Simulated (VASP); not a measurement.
# MgV2O6 (P-1) in VASP: single point with PBEsol

Aim: the single point of MgV2O6 with PBEsol.

Program: VASP 6.6.1. These are calculated values, not measurements. Logs are shortened: lines on timing, memory, paths and dates and some standing lists are left out, and cuts for length are marked.

## 1. The structure

The typed cell holds 18 atoms: a = 7.803 Å, b = 11.231 Å, c = 5.231 Å, α = 41.97°, β = 88.64°, γ = 63.74°.

The cell is a database's computed one.

## 2. Single point, PBEsol

The input, INCAR:

```
SYSTEM = MgV2O6
ALGO = Normal
EDIFF = 1E-6
ENCUT = 520
GGA = PS
ISIF = 2
ISMEAR = -1
LASPH = .TRUE.
LCHARG = .FALSE.
LREAL = Auto
LWAVE = .FALSE.
NBANDS = 79
NELM = 100
PREC = Accurate
SIGMA = 0.01
```

The input, KPOINTS:

```
Automatic mesh
0
Gamma
  1 1 2
  0.25 0.25 0.25
```

The input, POSCAR:

```
MgV2O6
1.0
   -1.4990678500      3.4675832800      6.8271739600
    8.3482415900      0.0000000000      7.5123624700
    4.9236547200      1.7337916400      0.3425942550
Mg V O
2 4 12
Direct
    0.2500000000      0.2500000000      0.5000000000
    0.7500000000      0.7500000000      0.5000000000
    0.0329244514      0.7772943581      0.9358658426
    0.5329244514      0.2772943581      0.9358658426
    0.4670755486      0.7227056419      0.0641341574
    0.9670755486      0.2227056419      0.0641341574
    0.3360244711      0.5574852774      0.3291539898
    0.8360244711      0.0574852774      0.3291539898
    0.1639755289      0.9425147226      0.6708460102
    0.6639755289      0.4425147226      0.6708460102
    0.0824185150      0.1951609760      0.8311697924
    0.5824185150      0.6951609760      0.8311697924
    0.0036790500      0.6210433916      0.9898497031
    0.5036790500      0.1210433916      0.9898497031
    0.4175814850      0.3048390240      0.1688302076
    0.9175814850      0.8048390240      0.1688302076
    0.4963209500      0.8789566084      0.0101502969
    0.9963209500      0.3789566084      0.0101502969
```

Potentials or basis: VASP PAW PBE potentials, release 64 (Mg, V_sv, O).

Run with:

```sh
cat potpaw_PBE.64/Mg/POTCAR potpaw_PBE.64/V_sv/POTCAR potpaw_PBE.64/O/POTCAR > POTCAR
mpirun -np 1 vasp_std > vasp.out
```

OUTCAR:

```text
SYSTEM = MgV2O6
   EDIFF = 1E-6
   ENCUT = 520
   GGA = PS
   ISIF = 2
   ISMEAR = -1
   LASPH = .TRUE.
   LREAL = Auto
   NELM = 100
   PREC = Accurate

 ion  position               nearest neighbor table
   1  0.250  0.250  0.500-  11 2.03  15 2.03  14 2.18  18 2.18  17 2.19  13 2.19   2 3.47   2 3.47

   2  0.750  0.750  0.500-  12 2.03  16 2.03  13 2.18  17 2.18  18 2.19  14 2.19   1 3.47   1 3.47

   3  0.033  0.777  0.936-  16 1.63  13 1.68   7 1.85   8 1.85   9 2.05
   4  0.533  0.277  0.936-  15 1.63  14 1.68   8 1.85   7 1.85  10 2.05
   5  0.467  0.723  0.064-  12 1.63  17 1.68   9 1.85  10 1.85   7 2.05
   6  0.967  0.223  0.064-  11 1.63  18 1.68  10 1.85   9 1.85   8 2.05
   7  0.336  0.557  0.329-   3 1.85   4 1.85   5 2.05
   8  0.836  0.057  0.329-   4 1.85   3 1.85   6 2.05
   9  0.164  0.943  0.671-   5 1.85   6 1.85   3 2.05
  10  0.664  0.443  0.671-   6 1.85   5 1.85   4 2.05
  11  0.082  0.195  0.831-   6 1.63   1 2.03
  12  0.582  0.695  0.831-   5 1.63   2 2.03
  13  0.004  0.621  0.990-   3 1.68   2 2.18   1 2.19
  14  0.504  0.121  0.990-   4 1.68   1 2.18   2 2.19
  15  0.418  0.305  0.169-   4 1.63   1 2.03
  16  0.918  0.805  0.169-   3 1.63   2 2.03
  17  0.496  0.879  0.010-   5 1.68   2 2.18   1 2.19
  18  0.996  0.379  0.010-   6 1.68   1 2.18   2 2.19

  LATTYP: Found a triclinic cell.
 ALAT       =     6.9351665600
 B/A-ratio  =     1.8071584862
 C/A-ratio  =     1.5147465706
 COS(alpha) =     0.0015885869
 COS(beta)  =     0.4951323308
 COS(gamma) =     0.8300323472

  Lattice vectors:

 A1 = (  -0.0000000000,   6.9351665600,   0.0000000000)
 A2 = (  -1.4990678500,  10.4027498400,   6.8271739600)
 A3 = (   6.4227225700,   5.2013749200,  -6.4845797050)

Analysis of symmetry for initial positions (statically):
=====================================================================
 Subroutine PRICEL returns following result:

  LATTYP: Found a base centered monoclinic cell.
 ALAT       =     9.8711188070
 B/A-ratio  =     0.3512857405
 C/A-ratio  =     0.7081076397
 COS(beta)  =    -0.1461489825

  Lattice vectors:

 A1 = (   4.9236547200,  -1.7337916400,   0.3425942550)
 A2 = (   4.9236547200,   1.7337916400,   0.3425942550)
 A3 = (  -1.4990678500,   0.0000000000,   6.8271739600)

   2 primitive cells build up your supercell.

 Routine SETGRP: Setting up the symmetry group for a
 triclinic supercell.

 Subroutine GETGRP returns: Found  2 space group operations
 (whereof  2 operations were pure point group operations)
 out of a pool of  2 trial point group operations.

The static configuration has the point symmetry S_2 .

Analysis of symmetry for dynamics (positions and initial velocities):
=====================================================================
 Subroutine PRICEL returns following result:

  LATTYP: Found a base centered monoclinic cell.
 ALAT       =     9.8711188070
 B/A-ratio  =     0.3512857405
 C/A-ratio  =     0.7081076397
 COS(beta)  =    -0.1461489825

  Lattice vectors:

 A1 = (   4.9236547200,  -1.7337916400,   0.3425942550)
 A2 = (   4.9236547200,   1.7337916400,   0.3425942550)
 A3 = (  -1.4990678500,   0.0000000000,   6.8271739600)

   2 primitive cells build up your supercell.

 Routine SETGRP: Setting up the symmetry group for a
 triclinic supercell.

 Subroutine GETGRP returns: Found  2 space group operations
 (whereof  2 operations were pure point group operations)
 out of a pool of  2 trial point group operations.

The dynamic configuration has the point symmetry S_2 .

 Subroutine INISYM returns: Found  2 space group operations
 (whereof  2 operations are pure point group operations),
 and found     2 'primitive' translations

----------------------------------------------------------------------------------------

                                     Primitive cell
[... 58 lines left out ...]
|           W    W   A  A   R    R  NN   N  II  NN   N  G    G  !!!           |
|           W    W  A    A  R    R  N N  N  II  N N  N  G       !!!           |
|           W WW W  AAAAAA  RRRRR   N  N N  II  N  N N  G  GGG   !            |
|           WW  WW  A    A  R   R   N   NN  II  N   NN  G    G                |
|           W    W  A    A  R    R  N    N  II  N    N   GGGG   !!!           |
|                                                                             |
|     Your reciprocal lattice and k-lattice belong to different lattice       |
|     classes:                                                                |
|                                                                             |
|        The reciprocal lattice is triclinic,                                 |
|        whereas your k-lattice is base-centered monoclinic.                  |
|                                                                             |
|     Results are often still useful ...                                      |
|                                                                             |
 -----------------------------------------------------------------------------

 Subroutine IBZKPT returns following result:
 ===========================================

 Found      2 irreducible k-points:

 Following reciprocal coordinates:
            Coordinates               Weight
  0.250000  0.250000  0.125000      2.000000
  0.250000  0.250000 -0.375000      2.000000
   k-points           NKPTS =      2   k-points in BZ     NKDIM =      2   number of bands    NBANDS=     79
   number of dos      NEDOS =    301   number of ions     NIONS =     18
   total plane-waves  NPLWV = 201600
   dimension x,y,z NGX =    60 NGY =   84 NGZ =   40
   dimension x,y,z NGXF=   120 NGYF=  168 NGZF=   80
   ions per type =               2   4  12
   NGX,Y,Z   is equivalent  to a cutoff of  12.78, 12.43, 12.71 a.u.
   NGXF,Y,Z  is equivalent  to a cutoff of  25.57, 24.87, 25.42 a.u.
 SYSTEM =  MgV2O6
   PREC   = accura    normal or accurate (medium, high low for compatibility)
   ISTART =      0    job   : 0-new  1-cont  2-samecut
   ICHARG =      2    charge: 1-file 2-atom 10-const
   ISPIN  =      1    spin polarized calculation?
   LNONCOLLINEAR =      F non collinear calculations
   LSORBIT =      F    spin-orbit coupling
   LASPH  =      T    aspherical Exc in radial PAW
   ENCUT  =  520.0 eV  38.22 Ry    6.18 a.u.  14.51 20.88  9.73*2*pi/ulx,y,z
   NELM   =    100;   NELMIN=  2; NELMDL= -5     # of ELM steps
   EDIFF  = 0.1E-05   stopping-criterion for ELM
   LREAL  =      T    real-space projection
   EDIFFG = 0.1E-04   stopping-criterion for IOM
   NSW    =      0    number of steps for IOM
   IBRION =     -1    ionic relax: 0-MD 1-quasi-New 2-CG
   NFREE  =      0    steps in history (QN), initial steepest desc. (CG)
   ISIF   =      2    stress and relaxation
   ISYM   =      2    0-nonsym 1-usesym 2-fastsym
   POTIM  = 0.5000    time-step for ionic-motion
   TEBEG  =    0.0;   TEEND  =   0.0 temperature during run
   PSTRESS=    0.0 pullay stress
   NELECT =     128.0000    total number of electrons
   NUPDOWN=      -1.0000    fix difference up-down
   EMIN   =  10.00;   EMAX   =-10.00  energy-range for DOS
   EFERMI =   0.00;   METHOD = LEGACY
   ISMEAR =    -1;   SIGMA  =   0.01  broadening in eV -4-tet -1-fermi 0-gaus
   EFERMI_NEDOS =   21; number of points for ismear=-14 and -15
   IALGO  =     38    algorithm
   IMIX   =      4    mixing-type and parameters
     AMIX     =   0.40;   BMIX     =  1.00
     AMIX_MAG =   1.60;   BMIX_MAG =  1.00
  volume/ion in A,a.u.               =      13.15        88.73
  Fermi-wavevector in a.u.,A,eV,Ry     =   1.333792  2.520501 24.204765  1.779000
  Thomas-Fermi vector in A             =   2.462623
   LORBIT       =      0    0 simple, 1 ext, 2 COOP (PROOUT), +10 PAW based schemes
   GGA     = PS    functional components
   LHFCALC =     F    Hartree Fock is set to
   AEXX    =    0.0000 exact exchange contribution
   IVDW    =     0    specifies the selected vdW correction
   LEPSILON=     F    determine dielectric tensor
   LRPA    =     F    only Hartree local field effects (RPA)
 non-spin polarized calculation
  energy-cutoff  :      520.00
  volume of cell :      236.68
 maximum number of plane-waves:      6385
 NGX is ok and might be reduce to    60
   NGX = 29   NGY = 41   NGZ = 19

 number of electron     127.9999999 magnetization

 Free energy of the ion-electron system (eV)
  ---------------------------------------------------
  ext. energy  EPLUGINS =         0.00000000
  ---------------------------------------------------
  free energy    TOTEN  =      -149.19228767 eV

  energy without entropy =     -149.19228767  energy(sigma->0) =     -149.19228767

 E-fermi :   0.9165     XC(G=0):  -9.6446

 val. band max:        0.5807195309   @ k =   0.2500   0.2500   0.1250
 cond. band min:       3.3646589924   @ k =   0.2500   0.2500   0.1250
 fundamental gap:      2.7839394615
 Fermi energy:         0.9165039094

 k-point     1 :       0.2500    0.2500    0.1250
  band No.  band energies     occupation
      1     -62.9819      2.00000
      2     -62.9767      2.00000
      3     -62.9728      2.00000
      4     -62.9723      2.00000
      5     -37.1096      2.00000
      6     -37.1064      2.00000
[... 68 lines left out ...]
     75       5.0253      0.00000
     76       5.0414      0.00000

 k-point     2 :       0.2500    0.2500   -0.3750
  band No.  band energies     occupation
      1     -62.9819      2.00000
      2     -62.9767      2.00000
      3     -62.9728      2.00000
      4     -62.9723      2.00000
      5     -37.1099      2.00000
      6     -37.1067      2.00000
[... 68 lines left out ...]
     75       4.9482      0.00000
     76       5.0332      0.00000
 [bands above 76 left out]

------------------------ aborting loop because EDIFF is reached ----------------------------------------

  FORCE on cell =-STRESS in cart. coord.  units (eV):
  Direction    XX          YY          ZZ          XY          YZ          ZX
  --------------------------------------------------------------------------------------
  -------------------------------------------------------------------------------------
  Total        1.5175109     -0.0307450      0.2795836     -0.0451043      0.2254621      0.1357404
  in kB       10.2723992     -0.2081207      1.8925694     -0.3053220      1.5262079      0.9188599
  external PRESSURE =       3.9856160 kB  Pullay stress =       0.0000000 kB

 VOLUME and BASIS-vectors are now :
 -----------------------------------------------------------------------------
  energy-cutoff  :      520.00
  volume of cell :      236.68
      direct lattice vectors                 reciprocal lattice vectors
    -1.499067850  3.467583280  6.827173960    -0.055030431  0.144192644  0.061153510
     8.348241590  0.000000000  7.512362470     0.044991986 -0.144192644  0.083115802
     4.923654720  1.733791640  0.342594255     0.110060862  0.288385287 -0.122307020

 POSITION                                       TOTAL-FORCE (eV/Angst)
 -----------------------------------------------------------------------------------
      4.17412      1.73379      3.75618         0.000000      0.000000     -0.000000
      7.59871      3.46758     10.92595         0.000000      0.000000     -0.000000
     11.04757      1.73676      6.38472        -0.155529     -0.000441      0.184744
      6.12391      3.47056      6.04213        -0.155529     -0.000441      0.184744
      5.64892      1.73082      8.64000         0.155529      0.000441     -0.184744
      0.72526      3.46461      8.29741         0.155529      0.000441     -0.184744
[... 10 lines left out ...]
      6.64370      1.73863      9.99499         0.116351      0.000881      0.162211
      1.72005      3.47242      9.65239         0.116351      0.000881      0.162211
 -----------------------------------------------------------------------------------
    total drift:                               -0.000000     -0.000000     -0.000000

  FREE ENERGIE OF THE ION-ELECTRON SYSTEM (eV)
  ---------------------------------------------------
  free  energy   TOTEN  =      -149.1922876721 eV

  energy  without entropy=     -149.1922876721  energy(sigma->0) =     -149.19228767
```

Run time: 4.2 min. Hardware: 1 thread of AMD EPYC 7R43 (Zen 3), shared host; peak memory 0.41 GiB.

Results:

| Quantity | Value |
| --- | --- |
| Free energy | -149.1923 eV |
| Pressure | 0.4 GPa |
| Largest force | 0.305 eV/Å |
| Band gap on the k mesh | 2.78 eV |

Forces in eV/Å, atoms in the order of the input:
```
Mg   0.000  0.000  0.000
Mg   0.000  0.000  0.000
V   -0.156  0.000  0.185
V   -0.156  0.000  0.185
V    0.156  0.000 -0.185
V    0.156  0.000 -0.185
O   -0.011  0.000  0.005
O   -0.011  0.000  0.005
O    0.011  0.000 -0.005
O    0.011  0.000 -0.005
O   -0.285 -0.001  0.109
O   -0.285 -0.001  0.109
O   -0.116 -0.001 -0.162
O   -0.116 -0.001 -0.162
O    0.285  0.001 -0.109
O    0.285  0.001 -0.109
O    0.116  0.001  0.162
O    0.116  0.001  0.162
```

Caveat: the k mesh is coarse (spacing up to 1.08 Å⁻¹), so the values aren't converged; the PAW data sets were made with another functional, which shifts forces and pressure a little. A k mesh can miss the band edges.
